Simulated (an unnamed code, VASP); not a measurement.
# TlBr in two plane-wave programs, part 2 of 2

Wanted: the spread between two codes on one cell, functional and k mesh.  The cell comes out of the VASP series on this material, whose earlier steps may have relaxed, scaled or displaced it; both programs get it as it stands.

VASP 6.6.1 and the unnamed code.

So far. Step 3 (VASP: band structure, PBE): The run ends at a pressure of 1.15 GPa.

## 5. VASP: band structure, PBE, spin-orbit coupling

Level of this step: PBE, spin-orbit coupling; plane waves and PAW (Tl_d, Br) (VASP).

The same path points are solved in both programs, so levels can be compared one by one.

Input file INCAR:

```
SYSTEM = TlBr
PREC = Accurate
ENCUT = 400
EDIFF = 1E-06
NELM = 100
ISMEAR = 0
SIGMA = 0.02
LREAL = .FALSE.
ALGO = Normal
GGA = PE
LNONCOLLINEAR = .TRUE.
MAGMOM = 0 0 0 0 0 0
NBANDS = 32
GGA_COMPAT = .FALSE.
LASPH = .TRUE.
LSORBIT = .TRUE.
LORBIT = 11
LWAVE = .FALSE.
LCHARG = .FALSE.
KPAR = 4
ISIF = 2
```

Input file POSCAR:

```
TlBr
1.0
    3.9800000000      0.0000000000      0.0000000000
    0.0000000000      3.9800000000      0.0000000000
    0.0000000000      0.0000000000      3.9800000000
Tl Br
1 1
Direct
    0.0000000000      0.0000000000      0.0000000000
    0.5000000000      0.5000000000      0.5000000000
```

Input file KPOINTS:

```
Automatic mesh
0
Gamma
8 8 8
0 0 0
```

Input file KPOINTS_OPT:

```
Line mode
16
Line-mode
Reciprocal
  0.00000000   0.00000000   0.00000000 GAMMA
  0.00000000   0.50000000   0.00000000 X

  0.00000000   0.50000000   0.00000000 X
  0.50000000   0.50000000   0.00000000 M

  0.50000000   0.50000000   0.00000000 M
  0.00000000   0.00000000   0.00000000 GAMMA

  0.00000000   0.00000000   0.00000000 GAMMA
  0.50000000   0.50000000   0.50000000 R

  0.50000000   0.50000000   0.50000000 R
  0.00000000   0.50000000   0.00000000 X

  0.50000000   0.50000000   0.00000000 M
  0.50000000   0.50000000   0.50000000 R
```

PAW data sets: Tl_d and Br (PBE family, release 64).

Run with:

```console
$ mpirun -np 4 vasp_ncl
```

Numbers of over 12 decimals in the logs are rounded to 6 here.

The program printed:

```text
[... set-up lines as in an earlier step ...]
 entering main loop
       N       E                     dE             d eps       ncg     rms          rms(c)
DAV:   1     0.954738679735E+02    0.95474E+02   -0.82952E+03  2352   0.889E+02
DAV:   2    -0.120567708214E+01   -0.96680E+02   -0.92825E+02  2656   0.220E+02
DAV:   3    -0.596603164917E+01   -0.47604E+01   -0.47373E+01  2680   0.420E+01
DAV:   4    -0.600058971705E+01   -0.34558E-01   -0.34554E-01  2472   0.426E+00
[...]
DAV:  11    -0.574724795650E+01   -0.66451E-04   -0.13082E-04  2400   0.665E-02    0.915E-03
DAV:  12    -0.574724996876E+01   -0.20123E-05   -0.68845E-06  2680   0.167E-02    0.554E-03
DAV:  13    -0.574725016846E+01   -0.19970E-06   -0.14346E-06  2120   0.810E-03
   1 F= -.57472502E+01 E0= -.57472502E+01  d E =-.531830E-16  mag=     0.0000     0.0000     0.0000
 Start KPOINTS_OPT (optional k-point list driver)
k-point batch [1-35\96]
       N       E                     dE             ncg
DAV:   1     0.225325110583E+03   -0.11225E+05     2328
DAV:   2    -0.321362397993E+04   -0.34389E+04     2744
DAV:   3    -0.338184202421E+04   -0.16822E+03     2624
DAV:   4    -0.338311649799E+04   -0.12745E+01     2656
DAV:   5    -0.338313208492E+04   -0.15587E-01     2640
DAV:   6    -0.338313246178E+04   -0.37686E-03     2696
DAV:   7    -0.338313247349E+04   -0.11710E-04     2632
DAV:   8    -0.338313247383E+04   -0.33868E-06     1856
[...]
k-point batch [71-96\96]
       N       E                     dE             ncg
DAV:   1     0.582721848642E+04   -0.14374E+05     1704
DAV:   2     0.333811113980E+04   -0.24891E+04     1888
DAV:   3     0.322187268830E+04   -0.11624E+03     1984
DAV:   4     0.322103270530E+04   -0.83998E+00     1880
DAV:   5     0.322102296960E+04   -0.97357E-02     1920
DAV:   6     0.322102273872E+04   -0.23088E-03     1880
DAV:   7     0.322102273179E+04   -0.69277E-05     1936
DAV:   8     0.322102273160E+04   -0.18673E-06     1256
```

Parts of OUTCAR (step 5):

```text
  Total        0.3995134      0.3995134      0.3995134      0.0000000     -0.0000000     -0.0000000
  in kB       10.1529622     10.1529622     10.1529622      0.0000000     -0.0000000     -0.0000000
  external PRESSURE =      10.1529622 kB  Pullay stress =       0.0000000 kB

  FREE ENERGIE OF THE ION-ELECTRON SYSTEM (eV)
  ---------------------------------------------------
  free  energy   TOTEN  =        -5.7472501685 eV

  energy  without entropy=       -5.7472501685  energy(sigma->0) =       -5.74725017

 magnetization (x)
# of ion       s       p       d       tot
------------------------------------------
    1        0.000  -0.000  -0.000   0.000
    2       -0.000   0.000  -0.000  -0.000
--------------------------------------------------
tot          0.000  -0.000  -0.000   0.000

 magnetization (y)
# of ion       s       p       d       tot
------------------------------------------
    1        0.000   0.000   0.000   0.000
    2       -0.000   0.000   0.000   0.000
--------------------------------------------------
tot          0.000   0.000   0.000   0.000

 magnetization (z)
# of ion       s       p       d       tot
------------------------------------------
    1        0.000   0.000  -0.000   0.000
    2       -0.000   0.000   0.000   0.000
--------------------------------------------------
tot         -0.000   0.000   0.000   0.000

[... 2 parts as in an earlier step ...]

[... 2 further parts left out ...]
[key lines of the parts left out:]
E-fermi :   2.5114
```

VASP adds spin-orbit coupling inside the spheres on scalar-relativistic partial waves, which describe the 6p1/2 states imperfectly, so such gaps can be off by a tenth of an eV or more.

## 6. The unnamed code: band structure, PBE, spin-orbit coupling

The same cell, functional, mesh and smearing now go to the unnamed code, which takes its cutoff from its data sets.

The cell comes out of the VASP series on this material, whose earlier steps may have relaxed, scaled or displaced it; both programs get it as it stands.

Input file input.yaml:

```yaml
crystal:
  lattice:
    - [3.98, 0.0, 0.0]
    - [0.0, 3.98, 0.0]
    - [0.0, 0.0, 3.98]
  atoms:
    - { symbol: Tl, position: [0.0, 0.0, 0.0] }
    - { symbol: Br, position: [0.5, 0.5, 0.5] }
hamiltonian:
  xc: pbe
  pseudopotentials: { kind: paw_fr }
magnetization:
  noncollinear: true
  spin_orbit: true
kpoints:
  mp_grid: { grid: [8, 8, 8] }
  band_path:
    path:
      - [0.0, 0.0, 0.0]
      - [0.0, 0.1, 0.0]
      - [0.0, 0.2, 0.0]
      - [0.0, 0.3, 0.0]
      - [0.0, 0.43333, 0.0]
      - [0.0, 0.5, 0.0]
      - [0.1, 0.5, 0.0]
      - [0.2, 0.5, 0.0]
      - [0.33333, 0.5, 0.0]
      - [0.43333, 0.5, 0.0]
      - [0.5, 0.5, 0.0]
      - [0.36667, 0.36667, 0.0]
      - [0.26667, 0.26667, 0.0]
      - [0.16667, 0.16667, 0.0]
      - [0.06667, 0.06667, 0.0]
      - [0.03333, 0.03333, 0.03333]
      - [0.13333, 0.13333, 0.13333]
      - [0.23333, 0.23333, 0.23333]
      - [0.33333, 0.33333, 0.33333]
      - [0.46667, 0.46667, 0.46667]
      - [0.5, 0.5, 0.5]
      - [0.46667, 0.5, 0.46667]
      - [0.36667, 0.5, 0.36667]
      - [0.23333, 0.5, 0.23333]
      - [0.13333, 0.5, 0.13333]
      - [0.03333, 0.5, 0.03333]
      - [0.5, 0.5, 0.03333]
      - [0.5, 0.5, 0.16667]
      - [0.5, 0.5, 0.26667]
      - [0.5, 0.5, 0.36667]
      - [0.5, 0.5, 0.5]
    npoints: 1
scf:
  occupations: { method: gaussian, width: 0.02 }
  n_extra_bands: 14
output:
  forces: true
  stress: true
  eigenvalues: true
```

Run with:

```console
$ dft run input.yaml --threads 2 --pin off --max-ram 4608MiB --backend cpu --events-out ev --progress --plain --runs-dir out
```

The program printed:

```text
[...]
non-collinear run that drives no moment, with spin-orbit: no starting moment large enough to seed its density (crystal.atoms[].spin), no starting occupations that ask for one, no magnetisation constraint and no magnetic field, so the semilocal B_xc is pinned to zero
Crystal: 2 atoms, lattice volume = 63.045 Å³
[...]
k-point 1: bands = [... 16 lower, 4.0600, 4.0600, 4.0671, 4.0671, 10.2460, 10.2460, 11.8057, 11.8057, ... 10 higher]
  k-point 2: bands = [... 16 lower, 4.2293, 4.2293, 4.3197, 4.3197, 8.9144, 8.9144, 11.0910, 11.0910, ... 10 higher]
  k-point 34: bands = [... 16 lower, 3.3277, 3.3277, 3.3277, 3.3277, 6.4263, 6.4263, 7.6164, 7.6164, ... 10 higher]
[key lines of the parts left out:]
SCF converged after 7 iterations
Magnetization: |M| = 0.0000 μB,  M = (+0.0000, +0.0000, +0.0000) μB
Free energy (F): -14265.020201 eV
Fermi energy:    5.804151 eV
P = ⅓ Tr σ = 1.0468 GPa (10.468 kbar)
```

Elapsed: 22 s, on 2 threads of Arm Neoverse N1, shared host; peak memory 0.46 GiB; 38 s of CPU time.

## 7. Differences

What differs besides the data sets and the points named for the pairs above, as far as they apply: spin-orbit coupling enters by fully relativistic files in the unnamed code and inside the spheres in VASP. Total energies have different zeros and are not compared.

Compared:

```tsv
quantity	unnamed code	VASP	difference
pressure (GPa)	1.05	1.02	+0.03
gap over the path points (eV)	1.245	1.352	-0.107
```

Levels at points of the path, from each program's valence-band top (eV; 8 filled, then empty):

```tsv
k (reciprocal lattice)	unnamed code	VASP
0.000 0.000 0.000	-4.65 -4.65 -1.74 -1.74 -1.19 -1.19 -1.19 -1.19 5.64 5.64 6.99 6.99 6.99 6.99	-4.67 -4.67 -1.72 -1.72 -1.18 -1.18 -1.18 -1.18 5.82 5.82 6.99 6.99 6.99 6.99
0.000 0.100 0.000	-4.74 -4.74 -1.69 -1.69 -1.15 -1.15 -1.14 -1.14 5.26 5.26 6.76 6.76 7.05 7.05	-4.75 -4.75 -1.66 -1.66 -1.13 -1.13 -1.13 -1.13 5.41 5.41 6.79 6.79 7.05 7.05
0.000 0.200 0.000	-4.97 -4.97 -1.54 -1.54 -1.03 -1.03 -0.99 -0.99 4.31 4.31 6.19 6.19 7.21 7.21	-4.98 -4.98 -1.51 -1.51 -1.02 -1.02 -0.98 -0.98 4.40 4.40 6.25 6.25 7.22 7.22
0.000 0.300 0.000	-5.25 -5.25 -1.33 -1.33 -0.87 -0.87 -0.70 -0.70 3.16 3.16 5.66 5.66 6.72 6.72	-5.26 -5.26 -1.31 -1.31 -0.86 -0.86 -0.69 -0.69 3.22 3.22 5.74 5.74 6.73 6.73
0.000 0.433 0.000	-5.51 -5.51 -1.12 -1.12 -0.71 -0.71 -0.14 -0.14 1.89 1.89 5.20 5.20 6.25 6.25	-5.52 -5.52 -1.10 -1.10 -0.70 -0.70 -0.14 -0.14 1.94 1.94 5.29 5.29 6.26 6.26
0.000 0.500 0.000	-5.55 -5.55 -1.09 -1.09 -0.69 -0.69 0.00 0.00 1.65 1.65 5.14 5.14 6.19 6.19	-5.55 -5.55 -1.07 -1.07 -0.68 -0.68 0.00 0.00 1.70 1.70 5.23 5.23 6.19 6.19
0.100 0.500 0.000	-5.46 -5.46 -1.30 -1.30 -0.81 -0.81 -0.20 -0.20 2.02 2.02 5.11 5.11 6.15 6.15	-5.47 -5.47 -1.28 -1.28 -0.79 -0.79 -0.20 -0.20 2.07 2.07 5.19 5.19 6.16 6.16
0.200 0.500 0.000	-5.21 -5.21 -1.89 -1.89 -0.93 -0.93 -0.68 -0.68 2.75 2.75 4.98 4.98 6.27 6.27	-5.21 -5.21 -1.87 -1.87 -0.92 -0.92 -0.67 -0.67 2.81 2.81 5.05 5.05 6.30 6.30
0.333 0.500 0.000	-4.61 -4.61 -2.63 -2.63 -1.88 -1.88 -0.79 -0.79 3.71 3.71 4.89 4.89 6.82 6.82	-4.61 -4.61 -2.62 -2.62 -1.87 -1.87 -0.77 -0.77 3.79 3.79 4.92 4.92 6.86 6.86
0.433 0.500 0.000	-4.01 -4.01 -2.96 -2.96 -2.70 -2.70 -0.78 -0.78 4.12 4.12 5.03 5.03 7.27 7.27	-4.02 -4.02 -2.94 -2.94 -2.68 -2.68 -0.76 -0.76 4.23 4.23 5.04 5.04 7.32 7.32
```

Among the levels compared (up to four filled and three empty ones at each point), filled levels agree within 28 meV and empty ones within 181 meV. The unnamed code's pressure holds a Pulay correction of 0.02 GPa; VASP's holds none.

## 8. The unnamed code: single point, PBE, spin-orbit coupling

With cell and atoms fixed, the geometry can't cause a difference; cores, projectors, grids and the points listed under the comparison can.

The cell comes out of the VASP series on this material, whose earlier steps may have relaxed, scaled or displaced it; both programs get it as it stands.

input.yaml, the sections that differ from step 6:

```yaml
kpoints:
  mp_grid: { grid: [8, 8, 8] }
scf:
  occupations: { method: gaussian, width: 0.02 }
  n_extra_bands: 8
output:
  forces: true
  stress: true
  eigenvalues: true
  write_density: true
  write_potential: true
  elf: true
  volumetric_format: npy
# crystal, hamiltonian, magnetization: as in step 6
```

The program printed:

```text
[...]
Crystal: 2 atoms, lattice volume = 63.045 Å³
Basis set: ecut = 420 eV, 1237 PW (Γ), exchange–correlation on 54×54×54 points (8 copies of the dense FFT grid, shifted against one another)
Bands: 28, of which v1, the nominal top of the filled ones, is band 20 counted from 1 (19 counted from 0)
Symmetry: 48 space group operations + 48 with time reversal
[...]
k-point 0: bands = [... 16 lower, 3.9932, 3.9932, 3.9932, 3.9932, 10.8175, 10.8175, 12.1677, 12.1677, ... 4 higher]
  k-point 1: bands = [... 16 lower, 4.0600, 4.0600, 4.0671, 4.0671, 10.2460, 10.2460, 11.8057, 11.8057, ... 4 higher]
  k-point 2: bands = [... 16 lower, 4.2293, 4.2293, 4.3197, 4.3197, 8.9144, 8.9144, 11.0910, 11.0910, ... 4 higher]
  k-point 34: bands = [... 16 lower, 3.3277, 3.3277, 3.3277, 3.3277, 6.4263, 6.4263, 7.6164, 7.6164, ... 4 higher]
[key lines of the parts left out:]
SCF converged after 7 iterations
Magnetization: |M| = 0.0000 μB,  M = (+0.0000, +0.0000, +0.0000) μB
Free energy (F): -14265.020201 eV
Fermi energy:    5.804144 eV
P = ⅓ Tr σ = 1.0469 GPa (10.469 kbar)
```

Elapsed: 14 s, on 2 threads; peak memory 0.45 GiB; 26 s of CPU time.

The run ends at a pressure of 1.05 GPa.

## 9. VASP: single point, PBE, spin-orbit coupling

The same cell, functional, mesh and smearing now go to VASP, with its own data sets and cutoff.

INCAR: that of step 5 with these lines changed.

```diff
@@ -3,3 +3,3 @@
 ENCUT = 400
-EDIFF = 1E-06
+EDIFF = 1E-08
 NELM = 100
@@ -20,2 +20 @@
 KPAR = 4
-ISIF = 2
```

POSCAR is that of step 5.

KPOINTS is that of step 5.

Input file KPOINTS_OPT:

```
points round the band edges
26
Reciprocal
  0.5000000000   0.0000000000   0.0000000000 1
  0.5000000000   0.5000000000   0.5000000000 1
  0.4949325066   0.0000000000   0.0000000000 1
  0.5050674934   0.0000000000   0.0000000000 1
  0.5000000000  -0.0050674934   0.0000000000 1
  0.5000000000   0.0050674934   0.0000000000 1
  0.5000000000   0.0000000000  -0.0050674934 1
  0.5000000000   0.0000000000   0.0050674934 1
  0.4809968998   0.0000000000   0.0000000000 1
  0.5190031002   0.0000000000   0.0000000000 1
  0.5000000000  -0.0190031002   0.0000000000 1
  0.5000000000   0.0190031002   0.0000000000 1
  0.5000000000   0.0000000000  -0.0190031002 1
  0.5000000000   0.0000000000   0.0190031002 1
  0.4949325066   0.5000000000   0.5000000000 1
  0.5050674934   0.5000000000   0.5000000000 1
  0.5000000000   0.4949325066   0.5000000000 1
  0.5000000000   0.5050674934   0.5000000000 1
  0.5000000000   0.5000000000   0.4949325066 1
  0.5000000000   0.5000000000   0.5050674934 1
  0.4809968998   0.5000000000   0.5000000000 1
  0.5190031002   0.5000000000   0.5000000000 1
  0.5000000000   0.4809968998   0.5000000000 1
  0.5000000000   0.5190031002   0.5000000000 1
  0.5000000000   0.5000000000   0.4809968998 1
  0.5000000000   0.5000000000   0.5190031002 1
```

Run with:

```console
$ mpirun -np 4 vasp_ncl
```

The program printed:

```text
[... set-up lines as in an earlier step ...]
 entering main loop
       N       E                     dE             d eps       ncg     rms          rms(c)
[... 12 cycles as in an earlier step ...]
DAV:  13    -0.574725016944E+01   -0.20068E-06   -0.14444E-06  2432   0.810E-03    0.224E-03
DAV:  14    -0.574725000131E+01    0.16813E-06   -0.16329E-07  2600   0.263E-03    0.150E-03
DAV:  15    -0.574724993552E+01    0.65792E-07   -0.11201E-07  2472   0.175E-03    0.345E-04
DAV:  16    -0.574724993776E+01   -0.22458E-08   -0.10226E-08  2256   0.640E-04
   1 F= -.57472499E+01 E0= -.57472499E+01  d E =-.545878E-16  mag=    -0.0000    -0.0000    -0.0000
 Start KPOINTS_OPT (optional k-point list driver)
k-point batch [1-26\26]
       N       E                     dE             ncg
DAV:   1     0.189679560160E+03   -0.13518E+05     1736
DAV:   2    -0.229129991917E+04   -0.24810E+04     1864
DAV:   3    -0.240390756858E+04   -0.11261E+03     2048
DAV:   4    -0.240473462048E+04   -0.82705E+00     1968
DAV:   5    -0.240474372610E+04   -0.91056E-02     1968
DAV:   6    -0.240474393279E+04   -0.20669E-03     1968
DAV:   7    -0.240474393879E+04   -0.59917E-05     1976
DAV:   8    -0.240474393898E+04   -0.18934E-06     1960
DAV:   9    -0.240474393898E+04   -0.53033E-08     1520
```

Hardware: 4 MPI ranks of AMD EPYC 7R43 (Zen 3), shared host.

OUTCAR, selected parts (step 9):

```text
  Total        0.4006054      0.4006054      0.4006054      0.0000000      0.0000000      0.0000000
  in kB       10.1807127     10.1807127     10.1807127      0.0000000      0.0000000      0.0000000
  external PRESSURE =      10.1807127 kB  Pullay stress =       0.0000000 kB

 POSITION                                       TOTAL-FORCE (eV/Angst)
 -----------------------------------------------------------------------------------
      0.00000      0.00000      0.00000         0.000000      0.000000      0.000000
      1.99000      1.99000      1.99000         0.000000      0.000000      0.000000
 -----------------------------------------------------------------------------------
    total drift:                               -0.000000      0.000000      0.000000

  FREE ENERGIE OF THE ION-ELECTRON SYSTEM (eV)
  ---------------------------------------------------
  free  energy   TOTEN  =        -5.7472499378 eV

  energy  without entropy=       -5.7472499378  energy(sigma->0) =       -5.74724994

 magnetization (x)
# of ion       s       p       d       tot
------------------------------------------
    1       -0.000  -0.000   0.000  -0.000
    2        0.000  -0.000  -0.000  -0.000
--------------------------------------------------
tot         -0.000  -0.000  -0.000  -0.000

 magnetization (y)
# of ion       s       p       d       tot
------------------------------------------
    1       -0.000  -0.000   0.000  -0.000
    2        0.000  -0.000  -0.000  -0.000
--------------------------------------------------
tot         -0.000  -0.000  -0.000  -0.000

 magnetization (z)
# of ion       s       p       d       tot
------------------------------------------
    1        0.000  -0.000   0.000   0.000
    2       -0.000  -0.000   0.000  -0.000
--------------------------------------------------
tot          0.000  -0.000   0.000  -0.000

[... 2 parts as in an earlier step ...]

[... 1 further part left out ...]
[key lines of the parts left out:]
E-fermi :   2.5110
```

The run ends at a pressure of 1.02 GPa.

## 10. Comparison

The two programs side by side:

```tsv
quantity	unnamed code	VASP	difference
pressure (GPa)	1.05	1.02	+0.03
gap on the k mesh (eV)	1.245	1.352	-0.107
```

The unnamed code's pressure holds a Pulay correction of 0.02 GPa; VASP's holds none.

## 11. Further runs

The difference is large enough to ask for its cause, so further runs change the set-up of one program at a time, as the table lists.

```tsv
run	difference in gap on the k mesh (eV)
as above	-0.11
The unnamed code's larger PAW set (cutoff 800 eV)	-0.100
norm-conserving potentials (cutoff 844 eV)	-0.10
```

Wall times of the further runs, in the table's order: the unnamed code 36 s and the unnamed code 14 s, on 2 threads of Arm Neoverse N1, shared host.

## 12. What came out

```json
{
  "difference in gap over the path points (band structure, PBE)": "-0.0060 eV",
  "difference in gap over the path points (band structure, PBE, spin-orbit coupling)": "-0.11 eV",
  "difference in gap on the k mesh (single point, PBE, spin-orbit coupling)": "-0.11 eV"
}
```

What this shows: The difference in gap on the k mesh is -0.11 eV (single point, PBE, spin-orbit coupling), beyond the 0.08 eV picked in this series as the mark of a large difference. For single point, PBE, spin-orbit coupling: no further run halves the difference in gap on the k mesh; only the unnamed code's side was varied, and the unnamed code's runs with other potentials lie closer to each other than to VASP, which for this quantity points to VASP's side; this was not tested here. 4 further runs on this material are not shown. Differences of this kind measure data sets and numerical settings, not the functional's error against experiment.

[Lines on the potential files, build, host, timing and source positions are cut from VASP's logs without a mark.]

[Logs are printed without paths, hosts, clocks, repeated set-up lines and the standing remarks that a program may print on its own settings, such as how far it seeks lower states.]

[Hosts, paths, dates, database ids (printed as entryN), source tags and the programs' standing remarks are cut or masked in the printed files.]
